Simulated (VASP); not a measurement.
# Y2H2C (P-3m1) in VASP: notebook, part 2 of 2

VASP 6.6.1. Earlier steps stand in the parts before.

## Step 3: Single point, r2SCAN (strain -0.030 along x and y, +0.000 along z)

POSCAR reads:

```
Y2H2C
1.0
    3.5459309642      0.0000000000      0.0000000000
   -1.7729654821      3.0708662951      0.0000000000
    0.0000000000      0.0000000000      5.9973000000
Y H C
2 2 1
Direct
    0.3333333333      0.6666666667      0.2265000000
    0.6666666667      0.3333333333      0.7735000000
    0.3333333333      0.6666666667      0.6070000000
    0.6666666667      0.3333333333      0.3930000000
    0.0000000000      0.0000000000      0.0000000000
```

INCAR.step1 reads:

```
SYSTEM = Y2H2C
PREC     = Accurate       ! precision mode
ENCUT    = 520            ! plane-wave cutoff, eV
ISMEAR   = 0              ! smearing method
SIGMA    = 0.15           ! smearing width, eV
LREAL    = .FALSE.        ! projectors in reciprocal space
LASPH    = .TRUE.         ! aspherical terms in the spheres
NELM     = 80             ! most SCF steps
NBANDS   = 22             ! bands
GGA      = PE             ! functional
ALGO     = Normal         ! electronic algorithm
EDIFF    = 1E-4           ! SCF threshold, eV
LWAVE    = .TRUE.         ! write WAVECAR
LCHARG   = .FALSE.        ! write CHGCAR
```

INCAR.step2 reads:

```
SYSTEM = Y2H2C
PREC     = Accurate       ! precision mode
ENCUT    = 520            ! plane-wave cutoff, eV
EDIFF    = 1E-6           ! SCF threshold, eV
ISMEAR   = 0              ! smearing method
SIGMA    = 0.15           ! smearing width, eV
LREAL    = .FALSE.        ! projectors in reciprocal space
LASPH    = .TRUE.         ! aspherical terms in the spheres
NELM     = 80             ! most SCF steps
ALGO     = Normal         ! electronic algorithm
ISIF     = 2              ! what is computed and relaxed
LWAVE    = .FALSE.        ! write WAVECAR
LCHARG   = .TRUE.         ! write CHGCAR
METAGGA  = R2SCAN         ! meta-GGA
LMIXTAU  = .TRUE.       
LELF     = .TRUE.         ! ELF
LVHAR    = .TRUE.       
NBANDS   = 22             ! bands
ISTART   = 1
```

KPOINTS reads:

```
Automatic mesh
0
G
  18 18 8
  0 0 0
```

Potentials or basis: VASP PAW PBE potentials, release 64 (Y_sv, H, C).

The run is started by

```sh
cat potpaw_PBE.64/Y_sv/POTCAR potpaw_PBE.64/H/POTCAR potpaw_PBE.64/C/POTCAR > POTCAR
cp INCAR.step1 INCAR
mpirun -np 1 vasp_std > vasp.out
cp INCAR.step2 INCAR
mpirun -np 1 vasp_std > vasp.out
```

OUTCAR:

```text
SYSTEM = Y2H2C
   PREC = Accurate
   ENCUT = 520
   EDIFF = 1E-6
   ISMEAR = 0
   LREAL = .FALSE.
   LASPH = .TRUE.
   NELM = 80
   ISIF = 2
   METAGGA = R2SCAN
   ISTART = 1

 ion  position               nearest neighbor table
   1  0.333  0.667  0.227-   4 2.28   4 2.28   4 2.28   3 2.28   5 2.46   5 2.46   5 2.46   2 3.40
                             2 3.40   2 3.40   2 3.87   2 3.87   2 3.87
   2  0.667  0.333  0.773-   3 2.28   3 2.28   3 2.28   4 2.28   5 2.46   5 2.46   5 2.46   1 3.40
                             1 3.40   1 3.40   1 3.87   1 3.87   1 3.87
   3  0.333  0.667  0.607-   2 2.28   2 2.28   2 2.28   1 2.28
   4  0.667  0.333  0.393-   1 2.28   1 2.28   1 2.28   2 2.28
   5  0.000  0.000  0.000-   1 2.46   2 2.46   2 2.46   1 2.46   2 2.46   1 2.46

  LATTYP: Found a hexagonal cell.
 ALAT       =     3.5459309642
 C/A-ratio  =     1.6913188837

  Lattice vectors:

 A1 = (   3.5459309642,   0.0000000000,   0.0000000000)
 A2 = (  -1.7729654821,   3.0708662951,   0.0000000000)
 A3 = (   0.0000000000,   0.0000000000,   5.9973000000)

Analysis of symmetry for initial positions (statically):
=====================================================================
 Subroutine PRICEL returns:
 Original cell was already a primitive cell.

 Routine SETGRP: Setting up the symmetry group for a
 hexagonal supercell.

 Subroutine GETGRP returns: Found 12 space group operations
 (whereof 12 operations were pure point group operations)
 out of a pool of 24 trial point group operations.

The static configuration has the point symmetry D_3d.

Analysis of symmetry for dynamics (positions and initial velocities):
=====================================================================
 Subroutine PRICEL returns:
 Original cell was already a primitive cell.

 Routine SETGRP: Setting up the symmetry group for a
 hexagonal supercell.

 Subroutine GETGRP returns: Found 12 space group operations
 (whereof 12 operations were pure point group operations)
 out of a pool of 24 trial point group operations.

The dynamic configuration has the point symmetry D_3d.

 Subroutine INISYM returns: Found 12 space group operations
 (whereof 12 operations are pure point group operations),
 and found     1 'primitive' translations

----------------------------------------------------------------------------------------

                                     Primitive cell

  volume of cell :      65.3051

  direct lattice vectors                    reciprocal lattice vectors
     3.545930964  0.000000000  0.000000000     0.282013387  0.162820505  0.000000000
    -1.772965482  3.070866295  0.000000000     0.000000000  0.325641009  0.000000000
     0.000000000  0.000000000  5.997300000     0.000000000  0.000000000  0.166741700

  length of vectors
     3.545930964  3.545930964  5.997300000     0.325641009  0.325641009  0.166741700

  position of ions in fractional coordinates (direct lattice)
     0.333333333  0.666666667  0.226500000
     0.666666667  0.333333333  0.773500000
     0.333333333  0.666666667  0.607000000
     0.666666667  0.333333333  0.393000000
     0.000000000  0.000000000  0.000000000

  ion indices of the primitive-cell ions
   primitive index   ion index
                 1           1
                 2           2
                 3           3
                 4           4
                 5           5

----------------------------------------------------------------------------------------

 KPOINTS: Automatic mesh

Automatic generation of k-mesh.
 Grid dimensions read from file:
 generate k-points for:   18   18    8

 Generating k-lattice:

  Cartesian coordinates                     Fractional coordinates (reciprocal lattice)
     0.015667410  0.009045584  0.000000000     0.055555556 -0.000000000  0.000000000
     0.000000000  0.018091167  0.000000000     0.000000000  0.055555556  0.000000000
     0.000000000  0.000000000  0.020842713     0.000000000  0.000000000  0.125000000

  Length of vectors
     0.018091167  0.018091167  0.020842713

  Shift w.r.t. Gamma in fractional coordinates (k-lattice)
     0.000000000  0.000000000  0.000000000

 Subroutine IBZKPT returns following result:
 ===========================================

 Found    266 irreducible k-points:

 Following reciprocal coordinates:
            Coordinates               Weight
  0.000000  0.000000  0.000000      1.000000
  0.055556  0.000000  0.000000      6.000000
  0.111111  0.000000  0.000000      6.000000
  0.166667  0.000000  0.000000      6.000000
  0.222222  0.000000  0.000000      6.000000
  0.277778  0.000000  0.000000      6.000000
[... 16 lines left out ...]
  0.333333  0.111111  0.000000     12.000000
  0.388889  0.111111  0.000000     12.000000
 [... further k-points ...]
   k-points           NKPTS =    266   k-points in BZ     NKDIM =    266   number of bands    NBANDS=     22
   number of dos      NEDOS =    301   number of ions     NIONS =      5
   total plane-waves  NPLWV =  37632
   dimension x,y,z NGX =    28 NGY =   28 NGZ =   48
   dimension x,y,z NGXF=    56 NGYF=   56 NGZF=   96
   ions per type =               2   2   1
   NGX,Y,Z   is equivalent  to a cutoff of  13.13, 13.13, 13.31 a.u.
   NGXF,Y,Z  is equivalent  to a cutoff of  26.25, 26.25, 26.61 a.u.
 SYSTEM =  Y2H2C
   PREC   = accura    normal or accurate (medium, high low for compatibility)
   ISTART =      1    job   : 0-new  1-cont  2-samecut
   ICHARG =      0    charge: 1-file 2-atom 10-const
   ISPIN  =      1    spin polarized calculation?
   LNONCOLLINEAR =      F non collinear calculations
   LSORBIT =      F    spin-orbit coupling
   LASPH  =      T    aspherical Exc in radial PAW
   ENCUT  =  520.0 eV  38.22 Ry    6.18 a.u.   6.59  6.59 11.15*2*pi/ulx,y,z
   NELM   =     80;   NELMIN=  2; NELMDL=  0     # of ELM steps
   EDIFF  = 0.1E-05   stopping-criterion for ELM
   LREAL  =      F    real-space projection
[... 7 lines left out ...]
   TEBEG  =    0.0;   TEEND  =   0.0 temperature during run
   PSTRESS=    0.0 pullay stress
   NELECT =      28.0000    total number of electrons
   NUPDOWN=      -1.0000    fix difference up-down
   EMIN   =  10.00;   EMAX   =-10.00  energy-range for DOS
   EFERMI =   0.00;   METHOD = LEGACY
   ISMEAR =     0;   SIGMA  =   0.15  broadening in eV -4-tet -1-fermi 0-gaus
   EFERMI_NEDOS =   21; number of points for ismear=-14 and -15
   IALGO  =     38    algorithm
   IMIX   =      4    mixing-type and parameters
     AMIX     =   0.40;   BMIX     =  1.00
     AMIX_MAG =   1.60;   BMIX_MAG =  1.00
  volume/ion in A,a.u.               =      13.06        88.14
  Fermi-wavevector in a.u.,A,eV,Ry     =   1.234464  2.332799 20.733946  1.523902
  Thomas-Fermi vector in A             =   2.369153
   LORBIT       =      0    0 simple, 1 ext, 2 COOP (PROOUT), +10 PAW based schemes
   METAGGA = R2SCAN    functional components
   LHFCALC =     F    Hartree Fock is set to
   AEXX    =    0.0000 exact exchange contribution
   IVDW    =     0    specifies the selected vdW correction
   LEPSILON=     F    determine dielectric tensor
   LRPA    =     F    only Hartree local field effects (RPA)
 non-spin polarized calculation
 Gauss-broadening in eV      SIGMA  =   0.15
  energy-cutoff  :      520.00
  volume of cell :       65.31
 maximum number of plane-waves:      1798
 NGX is ok and might be reduce to    28
   NGX = 13   NGY = 13   NGZ = 23

 number of electron      27.9999999 magnetization

 Free energy of the ion-electron system (eV)
  ---------------------------------------------------
  ext. energy  EPLUGINS =         0.00000000
  ---------------------------------------------------
  free energy    TOTEN  =       -60.76001395 eV

  energy without entropy =      -60.75684822  energy(sigma->0) =      -60.75843108

 E-fermi :   3.4417     XC(G=0): -10.9601

 val. band max:        3.4115941176   @ k =   0.4444   0.0556   0.0000
 cond. band min:       3.4688453505   @ k =   0.4444   0.1111   0.0000
 fundamental gap:      0.0572512329
 Fermi energy:         3.4416666949

 k-point     1 :       0.0000    0.0000    0.0000
  band No.  band energies     occupation
      1     -39.2653      2.00000
      2     -39.1784      2.00000
      3     -19.1215      2.00000
      4     -18.4120      2.00000
      5     -18.4120      2.00000
      6     -18.3582      2.00000
[... 574 lines left out ...]
      6     -18.6328      2.00000
[... 14 lines left out ...]
     21      10.2170      0.00000
     22      10.6372      0.00000

 [... further k-points ...]
[... 5 lines left out ...]
  --------------------------------------------------------------------------------------
  -------------------------------------------------------------------------------------
  Total        3.9933185      3.9933185      1.5505123      0.0000000      0.0000000      0.0000000
  in kB       97.9710088     97.9710088     38.0398546      0.0000000      0.0000000      0.0000000
  external PRESSURE =      77.9939574 kB  Pullay stress =       0.0000000 kB

 VOLUME and BASIS-vectors are now :
 -----------------------------------------------------------------------------
  energy-cutoff  :      520.00
  volume of cell :       65.31
      direct lattice vectors                 reciprocal lattice vectors
     3.545930964  0.000000000  0.000000000     0.282013387  0.162820505  0.000000000
    -1.772965482  3.070866295  0.000000000     0.000000000  0.325641009  0.000000000
     0.000000000  0.000000000  5.997300000     0.000000000  0.000000000  0.166741700

 POSITION                                       TOTAL-FORCE (eV/Angst)
 -----------------------------------------------------------------------------------
     -0.00000      2.04724      1.35839        -0.000000      0.000000     -0.020507
      1.77297      1.02362      4.63891         0.000000     -0.000000      0.020507
     -0.00000      2.04724      3.64036        -0.000000      0.000000      0.014954
      1.77297      1.02362      2.35694        -0.000000     -0.000000     -0.014954
      0.00000      0.00000      0.00000        -0.000000      0.000000      0.000000
 -----------------------------------------------------------------------------------
    total drift:                                0.000000     -0.000000      0.000000

  FREE ENERGIE OF THE ION-ELECTRON SYSTEM (eV)
  ---------------------------------------------------
  free  energy   TOTEN  =       -60.7600139484 eV

  energy  without entropy=      -60.7568482211  energy(sigma->0) =      -60.75843108
```

Wall time 14 min (1 thread of Intel Xeon 6975P-C (Granite Rapids), shared host); peak memory 0.51 GiB.

What came out:

* Free energy: -60.7600 eV
* Pressure: 7.8 GPa
* Largest force: 0.021 eV/Å
* Band gap on the k mesh: zero (bands 14 and 15 overlap by 0.69 eV)

Forces in eV/Å, atoms in the order of the input:
```
Y    0.000  0.000 -0.021
Y    0.000  0.000  0.021
H    0.000  0.000  0.015
H    0.000  0.000 -0.015
C    0.000  0.000  0.000
```

Stress tensor (GPa, compression positive):
```
9.80 0.00 0.00
0.00 9.80 0.00
0.00 0.00 3.80
```

Levels at points of the mesh, in eV from the Fermi level:
```tsv
k point	band 10	band 11	band 12	band 13	band 14	band 15	band 16	band 17	band 18	band 19
(0.00, 0.00, 0.00)	-5.46	-4.44	-0.64	-0.64	0.59	2.61	3.32	3.32	4.14	4.14
(0.50, 0.00, 0.00)	-5.00	-3.78	-1.64	-0.82	-0.66	-0.10	4.92	5.09	5.46	6.07
(0.00, 0.00, 0.50)	-6.49	-2.79	-1.60	-0.73	-0.73	2.96	2.96	4.82	4.87	5.20
(0.50, 0.00, 0.50)	-4.44	-3.89	-2.57	-0.84	-0.50	0.85	3.01	4.09	5.39	6.29
```

Caveat: the cell differs from its parent crystal (strain -0.030 along x and y, +0.000 along z); the stress differs along the axes, from 4 to 10 GPa; the PAW data sets were made with another functional, which shifts forces and pressure a little.

The gap in the log of VASP goes by the Fermi energy; the results here count the filled bands.